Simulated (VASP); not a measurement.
# Cs2Se (P-3m1): band edges, masses and strain, part 7 of 11

The runs below take Cs2Se at its given cell and follow the band edges through several levels. The start is a computed cell from the Materials Project.

VASP 6.6.1, plane waves and PAW; the level of theory is named at each step.

So far, least gap on mesh and path (eV): step 3 (bands on a dense mesh, LDA) 1.07; step 5 (bands with spin-orbit coupling, LDA, spin-orbit coupling) 1.03; step 8 (bands on the mesh of the strain series, LDA) 1.07; step 10 (bands of the strained cell, strain hydrostatic -0.5 %, LDA) 1.08.

## (12) Bands of the strained cell, strain hydrostatic 0.5 %

Level of this step: LDA; plane waves and PAW (Cs_sv, Se) (VASP).

Contents of INCAR:

```
SYSTEM = Cs2Se
PREC = Accurate
ENCUT = 400
EDIFF = 1E-06
NELM = 100
ISMEAR = 0
SIGMA = 0.02
LREAL = .FALSE.
ALGO = Normal
GGA = CA
NBANDS = 25
LORBIT = 11
LWAVE = .FALSE.
LCHARG = .FALSE.
KPAR = 4
ISIF = 2
```

Contents of POSCAR:

```
Cs2Se
1.0
    5.5325319486      0.0000000000      0.0000000000
   -2.7662659743      4.7913132152      0.0000000000
    0.0000000000      0.0000000000      6.6595460700
Cs Se
2 1
Direct
    0.6666666670      0.3333333330      0.7894164374
    0.3333333330      0.6666666670      0.2105835626
    0.0000000000      0.0000000000      0.0000000000
```

Contents of KPOINTS:

```
Automatic mesh
0
Gamma
6 6 4
0 0 0
```

Contents of KPOINTS_OPT:

```
Line mode
16
Line-mode
Reciprocal
  0.00000000   0.00000000   0.00000000 GAMMA
  0.50000000   0.00000000   0.00000000 M

  0.50000000   0.00000000   0.00000000 M
  0.33333333   0.33333333   0.00000000 K

  0.33333333   0.33333333   0.00000000 K
  0.00000000   0.00000000   0.00000000 GAMMA

  0.00000000   0.00000000   0.00000000 GAMMA
  0.00000000   0.00000000   0.50000000 A

  0.00000000   0.00000000   0.50000000 A
  0.50000000   0.00000000   0.50000000 L

  0.50000000   0.00000000   0.50000000 L
  0.33333333   0.33333333   0.50000000 H

  0.33333333   0.33333333   0.50000000 H
  0.00000000   0.00000000   0.50000000 A

  0.50000000   0.00000000   0.50000000 L
  0.50000000   0.00000000   0.00000000 M

  0.33333333   0.33333333   0.00000000 K
  0.33333333   0.33333333   0.50000000 H
```

Potentials, in the order of the species: Cs_sv and Se (LDA family, release 64).

Started as:

```sh
> mpirun -np 4 vasp_std
```

The log of the run:

```text
[... set-up lines as in an earlier step ...]
 entering main loop
       N       E                     dE             d eps       ncg     rms          rms(c)
DAV:   1     0.128304897929E+03    0.12830E+03   -0.76509E+03  1200   0.615E+02
DAV:   2     0.174404567422E+01   -0.12656E+03   -0.12027E+03  1550   0.135E+02
DAV:   3    -0.108729464415E+02   -0.12617E+02   -0.12575E+02  1541   0.449E+01
DAV:   4    -0.110336303881E+02   -0.16068E+00   -0.16064E+00  1415   0.595E+00
[...]
DAV:  13    -0.908340744133E+01   -0.43181E-05   -0.18059E-04  1461   0.456E-02    0.135E-02
DAV:  14    -0.908340579585E+01    0.16455E-05   -0.79809E-06  1456   0.115E-02    0.563E-03
DAV:  15    -0.908340496825E+01    0.82760E-06   -0.93773E-06  1492   0.772E-03
   1 F= -.90834050E+01 E0= -.90834050E+01  d E =-.256351E-27
 Start KPOINTS_OPT (optional k-point list driver)
k-point batch [1-24\144]
       N       E                     dE             ncg
DAV:   1    -0.179688779360E+04   -0.94047E+04     1200
DAV:   2    -0.472119964171E+04   -0.29243E+04     1544
DAV:   3    -0.503130693959E+04   -0.31011E+03     1560
DAV:   4    -0.503551798024E+04   -0.42110E+01     1430
DAV:   5    -0.503555550997E+04   -0.37530E-01     1546
DAV:   6    -0.503555597481E+04   -0.46484E-03     1486
DAV:   7    -0.503555598235E+04   -0.75388E-05     1572
DAV:   8    -0.503555598246E+04   -0.10977E-06     1150
[...]
k-point batch [121-144\144]
       N       E                     dE             ncg
DAV:   1    -0.181141847607E+04   -0.14202E+05     1200
DAV:   2    -0.471571776088E+04   -0.29043E+04     1514
DAV:   3    -0.502117052668E+04   -0.30545E+03     1578
DAV:   4    -0.502515709069E+04   -0.39866E+01     1423
DAV:   5    -0.502519159322E+04   -0.34503E-01     1590
DAV:   6    -0.502519202690E+04   -0.43368E-03     1462
DAV:   7    -0.502519203402E+04   -0.71204E-05     1554
DAV:   8    -0.502519203413E+04   -0.11505E-06     1125
```

It took 51 s on 4 MPI ranks of Intel Xeon Platinum 8488C (Sapphire Rapids), shared host; peak memory 1 GiB; 3 min of CPU time.

OUTCAR, selected parts (step 12):

```text
  Total       -0.9709190     -0.9709190     -0.3467794      0.0000000      0.0000000      0.0000000
  in kB       -8.8119183     -8.8119183     -3.1473191      0.0000000      0.0000000      0.0000000
  external PRESSURE =      -6.9237185 kB  Pullay stress =       0.0000000 kB

 POSITION                                       TOTAL-FORCE (eV/Angst)
 -----------------------------------------------------------------------------------
      2.76627      1.59710      5.25716        -0.000000      0.000000      0.000475
     -0.00000      3.19421      1.40239         0.000000     -0.000000     -0.000475
      0.00000      0.00000      0.00000         0.000000      0.000000      0.000000
 -----------------------------------------------------------------------------------
    total drift:                                0.000000     -0.000000      0.000000

  FREE ENERGIE OF THE ION-ELECTRON SYSTEM (eV)
  ---------------------------------------------------
  free  energy   TOTEN  =        -9.0834049683 eV

  energy  without entropy=       -9.0834049683  energy(sigma->0) =       -9.08340497

[... 2 parts as in an earlier step ...]

[... 1 further part left out ...]
[key lines of the parts left out:]
E-fermi :   0.0876
```

The run ends at a pressure of -0.69 GPa, with forces up to 4.7e-4 eV/Å.

## (13) Strained cell, atoms relaxed, strain along x -0.5 %

Changes to INCAR since step 12:

```diff
@@ -10,3 +10,3 @@
 GGA = CA
-NBANDS = 25
+NBANDS = 18
 LORBIT = 11
@@ -15,2 +15,5 @@
 KPAR = 4
+IBRION = 2
+NSW = 30
 ISIF = 2
+EDIFFG = -0.003
```

Contents of POSCAR:

```
Cs2Se
1.0
    5.4774818794      0.0000000000      0.0000000000
   -2.7387409397      4.7674758360      0.0000000000
    0.0000000000      0.0000000000      6.6264140000
Cs Se
2 1
Direct
    0.6666666670      0.3333333330      0.7857068537
    0.3333333330      0.6666666670      0.2142931463
    0.0000000000      0.0000000000      0.0000000000
```

KPOINTS is that of step 12.

Started as:

```sh
> mpirun -np 4 vasp_std
```

The log of the run:

```text
[... set-up lines as in an earlier step ...]
 entering main loop
       N       E                     dE             d eps       ncg     rms          rms(c)
DAV:   1     0.138447506221E+03    0.13845E+03   -0.79682E+03  1692   0.854E+02
DAV:   2     0.293833922971E+01   -0.13551E+03   -0.13192E+03  2206   0.173E+02
DAV:   3    -0.108401054646E+02   -0.13778E+02   -0.13761E+02  1872   0.606E+01
DAV:   4    -0.110296732461E+02   -0.18957E+00   -0.18952E+00  2444   0.863E+00
[...]
DAV:  13    -0.909823377902E+01   -0.21998E-04   -0.23662E-04  2138   0.595E-02    0.101E-02
DAV:  14    -0.909823260150E+01    0.11775E-05   -0.74707E-06  2148   0.124E-02    0.407E-03
DAV:  15    -0.909823171127E+01    0.89023E-06   -0.51922E-06  1544   0.752E-03
   1 F= -.90982317E+01 E0= -.90982317E+01  d E =-.909823E+01
[... from here on, the cycles between the ionic steps are left out ...]
   2 F= -.90982572E+01 E0= -.90982572E+01  d E =-.254963E-04
   3 F= -.90983232E+01 E0= -.90983232E+01  d E =-.914963E-04
   4 F= -.90984100E+01 E0= -.90984100E+01  d E =-.178270E-03
   5 F= -.90984004E+01 E0= -.90984004E+01  d E =-.168724E-03
   6 F= -.90984361E+01 E0= -.90984361E+01  d E =-.204367E-03
[...]
reached required accuracy - stopping structural energy minimisation
```

The job ended after 46 s (4 MPI ranks; peak memory 0.98 GiB).

Parts of OUTCAR (step 13):

```text
  Total       -0.8190064     -0.8714573     -0.3683984      0.0000000     -0.0029253      0.0000000
  in kB       -7.5831539     -8.0687952     -3.4109891      0.0000000     -0.0270857      0.0000000
  external PRESSURE =      -6.3543127 kB  Pullay stress =       0.0000000 kB

 POSITION                                       TOTAL-FORCE (eV/Angst)
 -----------------------------------------------------------------------------------
      2.73874      1.59281      5.19466         0.000000     -0.000753     -0.000399
     -0.00000      3.17467      1.43175         0.000000      0.000753      0.000399
      0.00000      0.00000      0.00000         0.000000      0.000000      0.000000
 -----------------------------------------------------------------------------------
    total drift:                               -0.000000      0.000000      0.000000

  FREE ENERGIE OF THE ION-ELECTRON SYSTEM (eV)
  ---------------------------------------------------
  free  energy   TOTEN  =        -9.0984360779 eV

  energy  without entropy=       -9.0984360779  energy(sigma->0) =       -9.09843608

[... 1 part as in an earlier step ...]

[... 3 further parts left out ...]
[key lines of the parts left out:]
E-fermi :   0.1221
```

The run keeps the 4 symmetry operations of its start, so it cannot find a distortion of lower symmetry.

The steps of the relaxation:

| step | energy less that of the first step (eV) | largest force (eV/Å) |
| --- | --- | --- |
| 1 | 0.0000 | 0.0165 |
| 2 | 0.0000 | 0.0155 |
| 3 | -0.0001 | 0.0110 |
| 4 | -0.0002 | 0.0058 |
| 5 | -0.0002 | 0.0071 |
| 6 | -0.0002 | 0.0009 |

The atoms that moved most (Å):

| atom | dx | dy | dz | length |
| --- | --- | --- | --- | --- |
| Cs1 | 0.000 | 0.004 | -0.012 | 0.012 |
| Cs2 | 0.000 | -0.004 | 0.012 | 0.012 |

The relaxed structure:

```
Cs Se
1.0
     5.47748    0.00000    0.00000
    -2.73874    4.76748    0.00000
     0.00000    0.00000    6.62641
Cs Se
2 1
Direct
  0.66705 0.33410 0.78393
  0.33295 0.66590 0.21607
  0.00000 0.00000 0.00000
```

From the first step to the last the energy fell by 0.000 eV, and the largest move was 0.012 Å (Cs1 and 1 other atom alike).

## (14) Bands of the strained cell, strain along x -0.5 %

Changes to INCAR since step 13:

```diff
@@ -10,3 +10,3 @@
 GGA = CA
-NBANDS = 18
+NBANDS = 25
 LORBIT = 11
@@ -15,5 +15,2 @@
 KPAR = 4
-IBRION = 2
-NSW = 30
 ISIF = 2
-EDIFFG = -0.003
```

Contents of POSCAR:

```
Cs2Se
1.0
    5.4774818794      0.0000000000      0.0000000000
   -2.7387409397      4.7674758360      0.0000000000
    0.0000000000      0.0000000000      6.6264140000
Cs Se
2 1
Direct
    0.6670493113      0.3340986215      0.7839330085
    0.3329506887      0.6659013785      0.2160669915
    0.0000000000      0.0000000000      0.0000000000
```

KPOINTS is that of step 13.

Contents of KPOINTS_OPT:

```
Line mode
16
Line-mode
Reciprocal
  0.00000000   0.00000000   0.00000000 GAMMA
 -0.66500417   0.33250208   0.00000000 X

 -0.66500417   0.33250208   0.00000000 X
 -0.50000000   0.00000000   0.00000000 S

 -0.50000000   0.00000000   0.00000000 S
 -0.50000000   0.00000000   0.50000000 R

 -0.50000000   0.00000000   0.50000000 R
 -0.66500417   0.33250208   0.50000000 A

 -0.66500417   0.33250208   0.50000000 A
  0.00000000   0.00000000   0.50000000 Z

  0.00000000   0.00000000   0.50000000 Z
  0.00000000   0.00000000   0.00000000 GAMMA

  0.00000000   0.00000000   0.00000000 GAMMA
  0.00000000  -0.50000000   0.00000000 Y

  0.00000000  -0.50000000   0.00000000 Y
 -0.33499583  -0.33250208   0.00000000 X1

 -0.33499583  -0.33250208   0.00000000 X1
 -0.33499583  -0.33250208   0.50000000 A1

 -0.33499583  -0.33250208   0.50000000 A1
  0.00000000  -0.50000000   0.50000000 T

  0.00000000  -0.50000000   0.50000000 T
  0.00000000  -0.50000000   0.00000000 Y

  0.00000000   0.00000000   0.50000000 Z
  0.00000000  -0.50000000   0.50000000 T
```

Started as:

```sh
> mpirun -np 4 vasp_std
```

The log of the run:

```text
[... set-up lines as in an earlier step ...]
 entering main loop
       N       E                     dE             d eps       ncg     rms          rms(c)
DAV:   1     0.126267196025E+03    0.12627E+03   -0.76893E+03  2350   0.617E+02
DAV:   2     0.135621982038E+01   -0.12491E+03   -0.11942E+03  3021   0.134E+02
DAV:   3    -0.108711497382E+02   -0.12227E+02   -0.12188E+02  3020   0.443E+01
DAV:   4    -0.110241071238E+02   -0.15296E+00   -0.15292E+00  2852   0.584E+00
[...]
DAV:  13    -0.909843948146E+01   -0.60621E-05   -0.16375E-04  2863   0.428E-02    0.151E-02
DAV:  14    -0.909843697615E+01    0.25053E-05   -0.81415E-06  2813   0.116E-02    0.622E-03
DAV:  15    -0.909843607600E+01    0.90015E-06   -0.94537E-06  2952   0.785E-03
   1 F= -.90984361E+01 E0= -.90984361E+01  d E =-.118242E-36
 Start KPOINTS_OPT (optional k-point list driver)
k-point batch [1-47\192]
       N       E                     dE             ncg
DAV:   1    -0.348578501963E+04   -0.23197E+05     2350
DAV:   2    -0.917186561474E+04   -0.56861E+04     2959
DAV:   3    -0.975697976549E+04   -0.58511E+03     3113
DAV:   4    -0.976455919980E+04   -0.75794E+01     2802
DAV:   5    -0.976462475839E+04   -0.65559E-01     3092
DAV:   6    -0.976462551757E+04   -0.75919E-03     2913
DAV:   7    -0.976462552932E+04   -0.11748E-04     2987
DAV:   8    -0.976462552950E+04   -0.17631E-06     2310
[...]
k-point batch [189-192\192]
       N       E                     dE             ncg
DAV:   1     0.192849093703E+05   -0.22344E+04      200
DAV:   2     0.188085882976E+05   -0.47632E+03      253
DAV:   3     0.187611675648E+05   -0.47421E+02      255
DAV:   4     0.187605403848E+05   -0.62718E+00      256
DAV:   5     0.187605350314E+05   -0.53533E-02      248
DAV:   6     0.187605349636E+05   -0.67822E-04      255
DAV:   7     0.187605349627E+05   -0.91536E-06      240
```

Run time: 74 s. Hardware: 4 MPI ranks; peak memory 1.3 GiB.

Parts of OUTCAR (step 14):

```text
  Total       -0.8230500     -0.8755137     -0.3754914      0.0000000     -0.0028010      0.0000000
  in kB       -7.6205929     -8.1063527     -3.4766624      0.0000000     -0.0259348      0.0000000
  external PRESSURE =      -6.4012027 kB  Pullay stress =       0.0000000 kB

 POSITION                                       TOTAL-FORCE (eV/Angst)
 -----------------------------------------------------------------------------------
      2.73874      1.59281      5.19466         0.000000     -0.000774     -0.000196
     -0.00000      3.17467      1.43175        -0.000000      0.000774      0.000196
      0.00000      0.00000      0.00000         0.000000      0.000000      0.000000
 -----------------------------------------------------------------------------------
    total drift:                               -0.000000      0.000000      0.000000

  FREE ENERGIE OF THE ION-ELECTRON SYSTEM (eV)
  ---------------------------------------------------
  free  energy   TOTEN  =        -9.0984360760 eV

  energy  without entropy=       -9.0984360760  energy(sigma->0) =       -9.09843608

[... 1 part as in an earlier step ...]

[... 2 further parts left out ...]
[key lines of the parts left out:]
E-fermi :   0.1752
```

Electronic bands along the path, in eV, zero at the valence-band top; v1 is the highest filled band, c1 the lowest empty one:

| point | v4 | v3 | v2 | v1 | c1 | c2 | c3 | c4 |
| --- | --- | --- | --- | --- | --- | --- | --- | --- |
| Γ | -8.14 | -0.59 | -0.44 | -0.43 | 1.07 | 3.74 | 4.24 | 4.25 |
| 0.47 of the way | -8.01 | -0.58 | -0.40 | -0.20 | 2.00 | 2.92 | 3.49 | 4.31 |
| X | -8.02 | -0.26 | -0.26 | -0.06 | 2.60 | 2.61 | 2.71 | 4.90 |
| 0.53 of the way | -8.01 | -0.50 | -0.18 | -0.02 | 2.59 | 2.71 | 2.82 | 4.45 |
| S | -8.01 | -0.61 | -0.17 | 0.00 | 2.60 | 2.80 | 2.86 | 4.37 |
| 0.47 of the way | -7.97 | -0.62 | -0.16 | -0.03 | 2.73 | 2.89 | 3.17 | 4.43 |
| R | -7.93 | -0.62 | -0.14 | -0.06 | 2.76 | 3.21 | 3.73 | 4.48 |
| 0.53 of the way | -7.94 | -0.50 | -0.22 | -0.11 | 2.98 | 3.28 | 3.85 | 3.90 |
| A | -7.96 | -0.31 | -0.31 | -0.19 | 3.25 | 3.25 | 3.69 | 4.27 |
| 0.47 of the way | -8.02 | -0.53 | -0.42 | -0.19 | 2.67 | 3.39 | 3.74 | 4.21 |
| Z | -8.19 | -0.78 | -0.47 | -0.47 | 2.65 | 3.09 | 3.69 | 3.72 |
| 0.47 of the way | -8.17 | -0.70 | -0.46 | -0.45 | 1.66 | 3.85 | 3.89 | 3.92 |
| Γ | -8.14 | -0.59 | -0.44 | -0.43 | 1.07 | 3.74 | 4.24 | 4.25 |
| 0.53 of the way | -8.02 | -0.64 | -0.28 | -0.28 | 1.99 | 2.91 | 3.55 | 4.21 |
| Y | -8.00 | -0.62 | -0.16 | 0.00 | 2.59 | 2.80 | 2.85 | 4.38 |
| 0.53 of the way | -8.01 | -0.47 | -0.18 | -0.03 | 2.59 | 2.68 | 2.80 | 4.49 |
| X1 | -8.02 | -0.26 | -0.26 | -0.06 | 2.60 | 2.61 | 2.71 | 4.90 |
| 0.53 of the way | -7.98 | -0.29 | -0.29 | -0.14 | 2.89 | 2.89 | 3.14 | 4.62 |
| A1 | -7.96 | -0.31 | -0.31 | -0.19 | 3.25 | 3.25 | 3.69 | 4.27 |
| 0.47 of the way | -7.94 | -0.50 | -0.22 | -0.11 | 2.98 | 3.27 | 3.85 | 3.90 |
| T | -7.93 | -0.63 | -0.14 | -0.06 | 2.75 | 3.20 | 3.72 | 4.47 |
| 0.47 of the way | -7.96 | -0.62 | -0.15 | -0.04 | 2.73 | 2.93 | 3.25 | 4.45 |
| Y | -8.00 | -0.62 | -0.16 | 0.00 | 2.59 | 2.80 | 2.85 | 4.38 |
| jump to Z | -8.19 | -0.78 | -0.47 | -0.47 | 2.65 | 3.09 | 3.69 | 3.72 |
| 0.53 of the way | -8.04 | -0.63 | -0.32 | -0.29 | 2.60 | 3.31 | 4.04 | 4.11 |
| T | -7.93 | -0.63 | -0.14 | -0.06 | 2.75 | 3.20 | 3.72 | 4.47 |

Of the projections kept (Cs, Se), the largest for each band there; the rest of the weight can lie on other orbitals:

| point | v4 | v3 | v2 | v1 | c1 | c2 | c3 | c4 |
| --- | --- | --- | --- | --- | --- | --- | --- | --- |
| Γ | Cs 1.00 | Se 0.93 | Se 0.88 | Se 0.89 | Cs 0.69 | Se 0.54 | Cs 0.94 | Cs 0.94 |
| X | Cs 0.85 | Se 0.85 | Se 0.85 | Se 0.92 | Cs 0.88 | Cs 0.87 | Cs 0.95 | Cs 0.97 |
| S | Cs 0.87 | Se 0.88 | Se 0.86 | Se 0.89 | Cs 0.97 | Cs 0.61 | Cs 0.91 | Cs 0.92 |
| R | Cs 0.90 | Se 0.89 | Se 0.86 | Se 0.87 | Cs 0.93 | Cs 0.75 | Cs 0.95 | Cs 0.50 |
| A | Cs 0.85 | Se 0.86 | Se 0.86 | Se 0.89 | Cs 0.93 | Cs 0.93 | Cs 0.64 | Cs 0.77 |
| Z | Cs 1.00 | Se 0.91 | Se 0.89 | Se 0.89 | Se 0.54 | Cs 0.63 | Cs 0.94 | Cs 0.94 |

The value for the least gap on mesh and path stays at 1.07 eV, as in step 8 (changed since: strain along x -0.5 %).

## (15) Strained cell, atoms relaxed, strain along x 0.5 %

Changes to INCAR since step 14:

```diff
@@ -10,3 +10,3 @@
 GGA = CA
-NBANDS = 25
+NBANDS = 18
 LORBIT = 11
@@ -15,2 +15,5 @@
 KPAR = 4
+IBRION = 2
+NSW = 30
 ISIF = 2
+EDIFFG = -0.003
```

Contents of POSCAR:

```
Cs2Se
1.0
    5.5325319486      0.0000000000      0.0000000000
   -2.7662659743      4.7674758360      0.0000000000
    0.0000000000      0.0000000000      6.6264140000
Cs Se
2 1
Direct
    0.6666666670      0.3333333330      0.7857068537
    0.3333333330      0.6666666670      0.2142931463
    0.0000000000      0.0000000000      0.0000000000
```

KPOINTS is that of step 14.

Started as:

```sh
> mpirun -np 4 vasp_std
```

The log of the run:

```text
[... set-up lines as in an earlier step ...]
 entering main loop
       N       E                     dE             d eps       ncg     rms          rms(c)
DAV:   1     0.138891954207E+03    0.13889E+03   -0.79549E+03  1692   0.853E+02
DAV:   2     0.315674401888E+01   -0.13574E+03   -0.13241E+03  2198   0.172E+02
DAV:   3    -0.108270904373E+02   -0.13984E+02   -0.13967E+02  1878   0.604E+01
DAV:   4    -0.110210219359E+02   -0.19393E+00   -0.19388E+00  2474   0.871E+00
[...]
DAV:  12    -0.908957004175E+01    0.36894E-03   -0.30671E-03  1858   0.195E-01    0.114E-02
DAV:  13    -0.908959036488E+01   -0.20323E-04   -0.18598E-04  2128   0.559E-02    0.945E-03
DAV:  14    -0.908959107618E+01   -0.71130E-06   -0.32257E-06  2138   0.922E-03
   1 F= -.90895911E+01 E0= -.90895911E+01  d E =-.908959E+01
[...]
2 F= -.90895987E+01 E0= -.90895987E+01  d E =-.764242E-05
[...]
3 F= -.90896226E+01 E0= -.90896226E+01  d E =-.315156E-04
[...]
4 F= -.90896543E+01 E0= -.90896543E+01  d E =-.632071E-04
[...]
reached required accuracy - stopping structural energy minimisation
```

Elapsed: 34 s, on 4 MPI ranks; peak memory 0.96 GiB; 2 min of CPU time.

From OUTCAR (step 15):

```text
  Total       -0.9741799     -0.9162843     -0.3669624      0.0000000      0.0078680      0.0000000
  in kB       -8.9301496     -8.3994302     -3.3638851      0.0000000      0.0721245      0.0000000
  external PRESSURE =      -6.8978216 kB  Pullay stress =       0.0000000 kB

 POSITION                                       TOTAL-FORCE (eV/Angst)
 -----------------------------------------------------------------------------------
      2.76627      1.58701      5.21059         0.000000     -0.000727      0.002515
     -0.00000      3.18047      1.41583         0.000000      0.000727     -0.002515
      0.00000      0.00000      0.00000         0.000000      0.000000      0.000000
 -----------------------------------------------------------------------------------
    total drift:                               -0.000000      0.000000      0.000000

  FREE ENERGIE OF THE ION-ELECTRON SYSTEM (eV)
  ---------------------------------------------------
  free  energy   TOTEN  =        -9.0896542833 eV

  energy  without entropy=       -9.0896542833  energy(sigma->0) =       -9.08965428

[... 2 parts as in an earlier step ...]

[... 2 further parts left out ...]
[key lines of the parts left out:]
E-fermi :   0.0785
```

Hardly anything moved in the relaxation; the energy changed by under 0.2 meV an atom.

[end of part 7 of 11]

[Lines on the potential files, build, host, timing and source positions are cut from VASP's logs without a mark.]

[Logs are printed without paths, hosts, clocks, repeated set-up lines and the standing remarks that a program may print on its own settings, such as how far it seeks lower states.]

[Hosts, paths, dates, database ids (printed as entryN), source tags and the programs' standing remarks are cut or masked in the printed files.]

[In band tables of VASP the shares of atoms and orbitals are scaled to a sum of 1 inside the atoms' spheres.]

[Gaps and slopes under strain along one axis are those of the sampled path and mesh points; where strain splits equal valleys, another of them can be the edge.]
